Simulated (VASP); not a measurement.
# SiHg2O4 (Fddd) in VASP: electric field gradients with r2SCAN

Aim: the electric field gradients of SiHg2O4 with r2SCAN.

Program: VASP 6.6.1. These are calculated values, not measurements. Logs are shortened: lines on timing, memory, paths and dates and some standing lists are left out, and cuts for length are marked.

## (1) The crystal as given

It takes space group Fddd (No. 70, orthorhombic). Conventional cell: a = 6.605 Å, b = 11.225 Å, c = 11.372 Å, α = 90.00°, β = 90.00°, γ = 90.00°. Si (site symmetry 222) has 4 O at 1.66 Å as nearest neighbours. Hg (site symmetry 2) is surrounded by 2 O at 2.08 Å. O (site symmetry 1) is surrounded by 1 Si at 1.66 Å.

The cell comes from a database or a generator and needn't be the stable form of this composition.

## (2) Electric field gradients, r2SCAN

Input file POSCAR:

```
SiHg2O4
1.0
    0.0000000000      5.6124090000      5.6857880000
    3.3022710000      0.0000000000      5.6857880000
    3.3022710000      5.6124090000      0.0000000000
Si Hg O
2 4 8
Direct
    0.0000000000      0.0000000000      0.0000000000
    0.2500000000      0.2500000000      0.2500000000
    0.9349080000      0.5650920000      0.9349080000
    0.5650920000      0.9349080000      0.5650920000
    0.3150920000      0.6849080000      0.3150920000
    0.6849080000      0.3150920000      0.6849080000
    0.8490350000      0.3118050000      0.9681280000
    0.8710320000      0.9681280000      0.3118050000
    0.3118050000      0.8490350000      0.8710320000
    0.9681280000      0.8710320000      0.8490350000
    0.2818720000      0.3789680000      0.4009650000
    0.9381950000      0.4009650000      0.3789680000
    0.3789680000      0.2818720000      0.9381950000
    0.4009650000      0.9381950000      0.2818720000
```

Input file INCAR.step1:

```
SYSTEM = SiHg2O4
PREC     = Accurate       ! precision mode
ENCUT    = 520            ! plane-wave cutoff, eV
ISMEAR   = -1             ! smearing method
SIGMA    = 0.02           ! smearing width, eV
LREAL    = .False.        ! projectors in reciprocal space
LASPH    = .True.         ! aspherical terms in the spheres
NELM     = 100            ! most SCF steps
NBANDS   = 65             ! bands
GGA      = PE             ! functional
ALGO     = Normal         ! electronic algorithm
EDIFF    = 1E-4           ! SCF threshold, eV
LWAVE    = .True.         ! write WAVECAR
LCHARG   = .False.        ! write CHGCAR
```

Input file INCAR.step2:

```
SYSTEM = SiHg2O4
PREC     = Accurate       ! precision mode
ENCUT    = 520            ! plane-wave cutoff, eV
EDIFF    = 1E-8           ! SCF threshold, eV
ISMEAR   = -1             ! smearing method
SIGMA    = 0.02           ! smearing width, eV
LREAL    = .False.        ! projectors in reciprocal space
LASPH    = .True.         ! aspherical terms in the spheres
NELM     = 100            ! most SCF steps
ALGO     = Normal         ! electronic algorithm
ISIF     = 2              ! what is computed and relaxed
LWAVE    = .False.        ! write WAVECAR
LCHARG   = .False.        ! write CHGCAR
METAGGA  = R2SCAN         ! meta-GGA
LMIXTAU  = .True.       
LEFG     = .True.       
NBANDS   = 65             ! bands
ISTART   = 1
```

Input file KPOINTS:

```
regular mesh
0
Gamma
  5 5 5
  0 0 0
```

Potentials or basis: VASP PAW PBE potentials, release 64 (Si, Hg, O).

On the command line:

```console
$ cat potpaw_PBE.64/Si/POTCAR potpaw_PBE.64/Hg/POTCAR potpaw_PBE.64/O/POTCAR > POTCAR
$ cp INCAR.step1 INCAR
$ mpirun -np 1 vasp_std > vasp.out
$ cp INCAR.step2 INCAR
$ mpirun -np 1 vasp_std > vasp.out
```

OUTCAR:

```text
SYSTEM = SiHg2O4
   PREC = Accurate
   ENCUT = 520
   EDIFF = 1E-8
   ISMEAR = -1
   LREAL = .False.
   LASPH = .True.
   NELM = 100
   ISIF = 2
   METAGGA = R2SCAN
   ISTART = 1

 ion  position               nearest neighbor table
   1  0.000  0.000  0.000-   7 1.66   8 1.66   9 1.66  10 1.66   4 3.37   3 3.37   4 3.37   3 3.37

   2  0.250  0.250  0.250-  11 1.66  12 1.66  13 1.66  14 1.66   5 3.37   6 3.37   5 3.37   6 3.37

   3  0.935  0.565  0.935-   7 2.08  10 2.08  11 2.76  14 2.76  12 2.83  13 2.83   1 3.37   1 3.37
                             5 3.55   5 3.55   4 3.61   4 3.61
   4  0.565  0.935  0.565-   8 2.08   9 2.08  13 2.76  12 2.76  14 2.83  11 2.83   1 3.37   1 3.37
                             6 3.55   6 3.55   3 3.61   3 3.61
   5  0.315  0.685  0.315-  11 2.08  14 2.08   7 2.76  10 2.76   8 2.83   9 2.83   2 3.37   2 3.37
                             3 3.55   3 3.55   6 3.61   6 3.61
   6  0.685  0.315  0.685-  12 2.08  13 2.08   9 2.76   8 2.76   7 2.83  10 2.83   2 3.37   2 3.37
                             4 3.55   4 3.55   5 3.61   5 3.61
   7  0.849  0.312  0.968-   1 1.66   3 2.08   5 2.76   6 2.83
   8  0.871  0.968  0.312-   1 1.66   4 2.08   6 2.76   5 2.83
   9  0.312  0.849  0.871-   1 1.66   4 2.08   6 2.76   5 2.83
  10  0.968  0.871  0.849-   1 1.66   3 2.08   5 2.76   6 2.83
  11  0.282  0.379  0.401-   2 1.66   5 2.08   3 2.76   4 2.83
  12  0.938  0.401  0.379-   2 1.66   6 2.08   4 2.76   3 2.83
  13  0.379  0.282  0.938-   2 1.66   6 2.08   4 2.76   3 2.83
  14  0.401  0.938  0.282-   2 1.66   5 2.08   3 2.76   4 2.83

  LATTYP: Found a face centered orthorhombic cell.
 ALAT       =     6.6045420000
 B/A-ratio  =     1.6995603934
 C/A-ratio  =     1.7217811621

  Lattice vectors:

 A1 = (   0.0000000000,   5.6124090000,   5.6857880000)
 A2 = (   3.3022710000,   0.0000000000,   5.6857880000)
 A3 = (   3.3022710000,   5.6124090000,   0.0000000000)

Analysis of symmetry for initial positions (statically):
=====================================================================
 Subroutine PRICEL returns:
 Original cell was already a primitive cell.

 Routine SETGRP: Setting up the symmetry group for a
 face centered orthorhombic supercell.

[... 1829 lines left out ...]

 POSITION                                       TOTAL-FORCE (eV/Angst)
 -----------------------------------------------------------------------------------
      0.00000      0.00000      0.00000        -0.000000      0.000000      0.000000
      1.65114      2.80620      2.84289        -0.000000      0.000000      0.000000
      4.95341     10.49417      8.52868        -0.000000     -0.039036      0.000000
      4.95341      6.34305      8.52868        -0.000000      0.039036      0.000000
      3.30227      3.53685      5.68579        -0.000000      0.039036     -0.000000
      3.30227      7.68797      5.68579        -0.000000     -0.039036     -0.000000
      4.22669     10.19866      6.60029        -0.151938      0.300279     -0.018829
      4.22669      6.63857     10.45707        -0.151938     -0.300279      0.018829
      5.68013      6.63857      6.60029         0.151938     -0.300279     -0.018829
      5.68013     10.19866     10.45707         0.151938      0.300279      0.018829
      2.57555      3.83236      3.75740        -0.151938     -0.300279     -0.018829
      2.57555      7.39246      7.61418        -0.151938      0.300279      0.018829
      4.02899      7.39246      3.75740         0.151938      0.300279     -0.018829
      4.02899      3.83236      7.61418         0.151938     -0.300279      0.018829
 -----------------------------------------------------------------------------------
    total drift:                                0.000000      0.000000      0.000000

  FREE ENERGIE OF THE ION-ELECTRON SYSTEM (eV)
  ---------------------------------------------------
  free  energy   TOTEN  =      -283.5256989715 eV

  energy  without entropy=     -283.5256989715  energy(sigma->0) =     -283.52569897

 Electric field gradients (V/A^2)
---------------------------------------------------------------------
 ion       V_xx      V_yy      V_zz      V_xy      V_xz      V_yz
---------------------------------------------------------------------
   1       3.502    -1.999    -1.502    -0.000    -0.000    -0.000
   2       3.502    -1.999    -1.502    -0.000    -0.000    -0.000
   3     152.246   327.340  -479.586    -0.001  -290.818    -0.000
   4     152.246   327.340  -479.586    -0.001   290.819    -0.000
   5     152.246   327.340  -479.586    -0.001  -290.818    -0.000
   6     152.246   327.340  -479.586    -0.001   290.819    -0.000
   7     -36.522   -29.171    65.693   -24.374    67.664    10.661
   8     -36.521   -29.173    65.693    24.378   -67.659    10.661
   9     -36.520   -29.174    65.694   -24.374   -67.662   -10.658
  10     -36.519   -29.174    65.693    24.379    67.660   -10.658
  11     -36.519   -29.174    65.693    24.379    67.660   -10.658
  12     -36.520   -29.174    65.694   -24.374   -67.662   -10.658
  13     -36.521   -29.173    65.693    24.378   -67.659    10.661
  14     -36.522   -29.171    65.693   -24.374    67.664    10.661
---------------------------------------------------------------------

 Electric field gradients after diagonalization (V/A^2)
 (convention: |V_zz| > |V_xx| > |V_yy|)
----------------------------------------------------------------------
 ion       V_xx      V_yy      V_zz     asymmetry (V_yy - V_xx)/ V_zz
----------------------------------------------------------------------
   1      -1.999    -1.502     3.502       0.142
   2      -1.999    -1.502     3.502       0.142
   3     327.340   265.722  -593.062       0.104
   4     327.340   265.723  -593.063       0.104
   5     327.340   265.722  -593.062       0.104
   6     327.340   265.723  -593.063       0.104
   7     -83.265   -16.131    99.396       0.675
   8     -83.263   -16.129    99.392       0.675
   9     -83.261   -16.134    99.395       0.675
  10     -83.263   -16.130    99.393       0.675
  11     -83.263   -16.130    99.393       0.675
  12     -83.261   -16.134    99.395       0.675
  13     -83.263   -16.129    99.392       0.675
  14     -83.265   -16.131    99.396       0.675
----------------------------------------------------------------------

           NMR quadrupolar parameters

 Cq : quadrupolar parameter    Cq=e*Q*V_zz/h
 eta: asymmetry parameters     (V_yy - V_xx)/ V_zz
 Q  : nuclear electric quadrupole moment in mb (millibarn)
----------------------------------------------------------------------
 ion       Cq(MHz)       eta       Q (mb)
----------------------------------------------------------------------
   1       0.008       0.142       1.000
   2       0.008       0.142       1.000
   3      -1.434       0.104       1.000
   4      -1.434       0.104       1.000
   5      -1.434       0.104       1.000
   6      -1.434       0.104       1.000
   7       0.240       0.675       1.000
   8       0.240       0.675       1.000
   9       0.240       0.675       1.000
  10       0.240       0.675       1.000
  11       0.240       0.675       1.000
  12       0.240       0.675       1.000
  13       0.240       0.675       1.000
  14       0.240       0.675       1.000
----------------------------------------------------------------------
```

Wall time 22 min (1 thread of Intel Xeon Platinum 8488C (Sapphire Rapids), shared host); peak memory 0.59 GiB.

Results:

| Quantity | Value |
| --- | --- |
| Free energy | -283.5257 eV |
| Pressure | -4.7 GPa |
| Largest force | 0.337 eV/Å |
| Band gap on the k mesh | 1.62 eV, direct |

Forces in eV/Å, atoms in the order of the input:
```
Si   0.000  0.000  0.000
Si   0.000  0.000  0.000
Hg   0.000 -0.039  0.000
Hg   0.000  0.039  0.000
Hg   0.000  0.039  0.000
Hg   0.000 -0.039  0.000
O   -0.152  0.300 -0.019
O   -0.152 -0.300  0.019
O    0.152 -0.300 -0.019
O    0.152  0.300  0.019
O   -0.152 -0.300 -0.019
O   -0.152  0.300  0.019
O    0.152  0.300 -0.019
O    0.152 -0.300  0.019
```

Stress tensor (GPa, compression positive):
```
-4.15  0.00  0.00
 0.00 -4.15  0.00
 0.00  0.00 -5.89
```

Levels at points of the mesh, in eV from the valence-band top:
| k point | band 48 | band 49 | band 50 | band 51 | band 52 | band 53 | band 54 | band 55 | band 56 | band 57 |
| --- | --- | --- | --- | --- | --- | --- | --- | --- | --- | --- |
| (0.00, 0.00, 0.00) | -0.95 | -0.76 | -0.70 | -0.54 | 0.00 | 1.62 | 4.16 | 4.21 | 4.53 | 6.42 |

Electric field gradients, principal values (V/Å²):
```
atom      Vxx      Vyy       Vzz
1 Si   -1.502   -1.999     3.502
2 Si   -1.502   -1.999     3.502
3 Hg  265.722  327.340  -593.062
4 Hg  265.723  327.340  -593.063
5 Hg  265.722  327.340  -593.062
6 Hg  265.723  327.340  -593.063
 7 O  -16.131  -83.265    99.396
 8 O  -16.129  -83.263    99.392
 9 O  -16.134  -83.261    99.395
10 O  -16.130  -83.263    99.393
11 O  -16.130  -83.263    99.393
12 O  -16.134  -83.261    99.395
13 O  -16.129  -83.263    99.392
14 O  -16.131  -83.265    99.396
```

Caveat: the PAW data sets were made with another functional, which shifts forces and pressure a little; spin-orbit coupling is left out, which moves the levels of the heavy elements; an odd mesh through Γ misses points on the zone boundary, where band edges often lie.
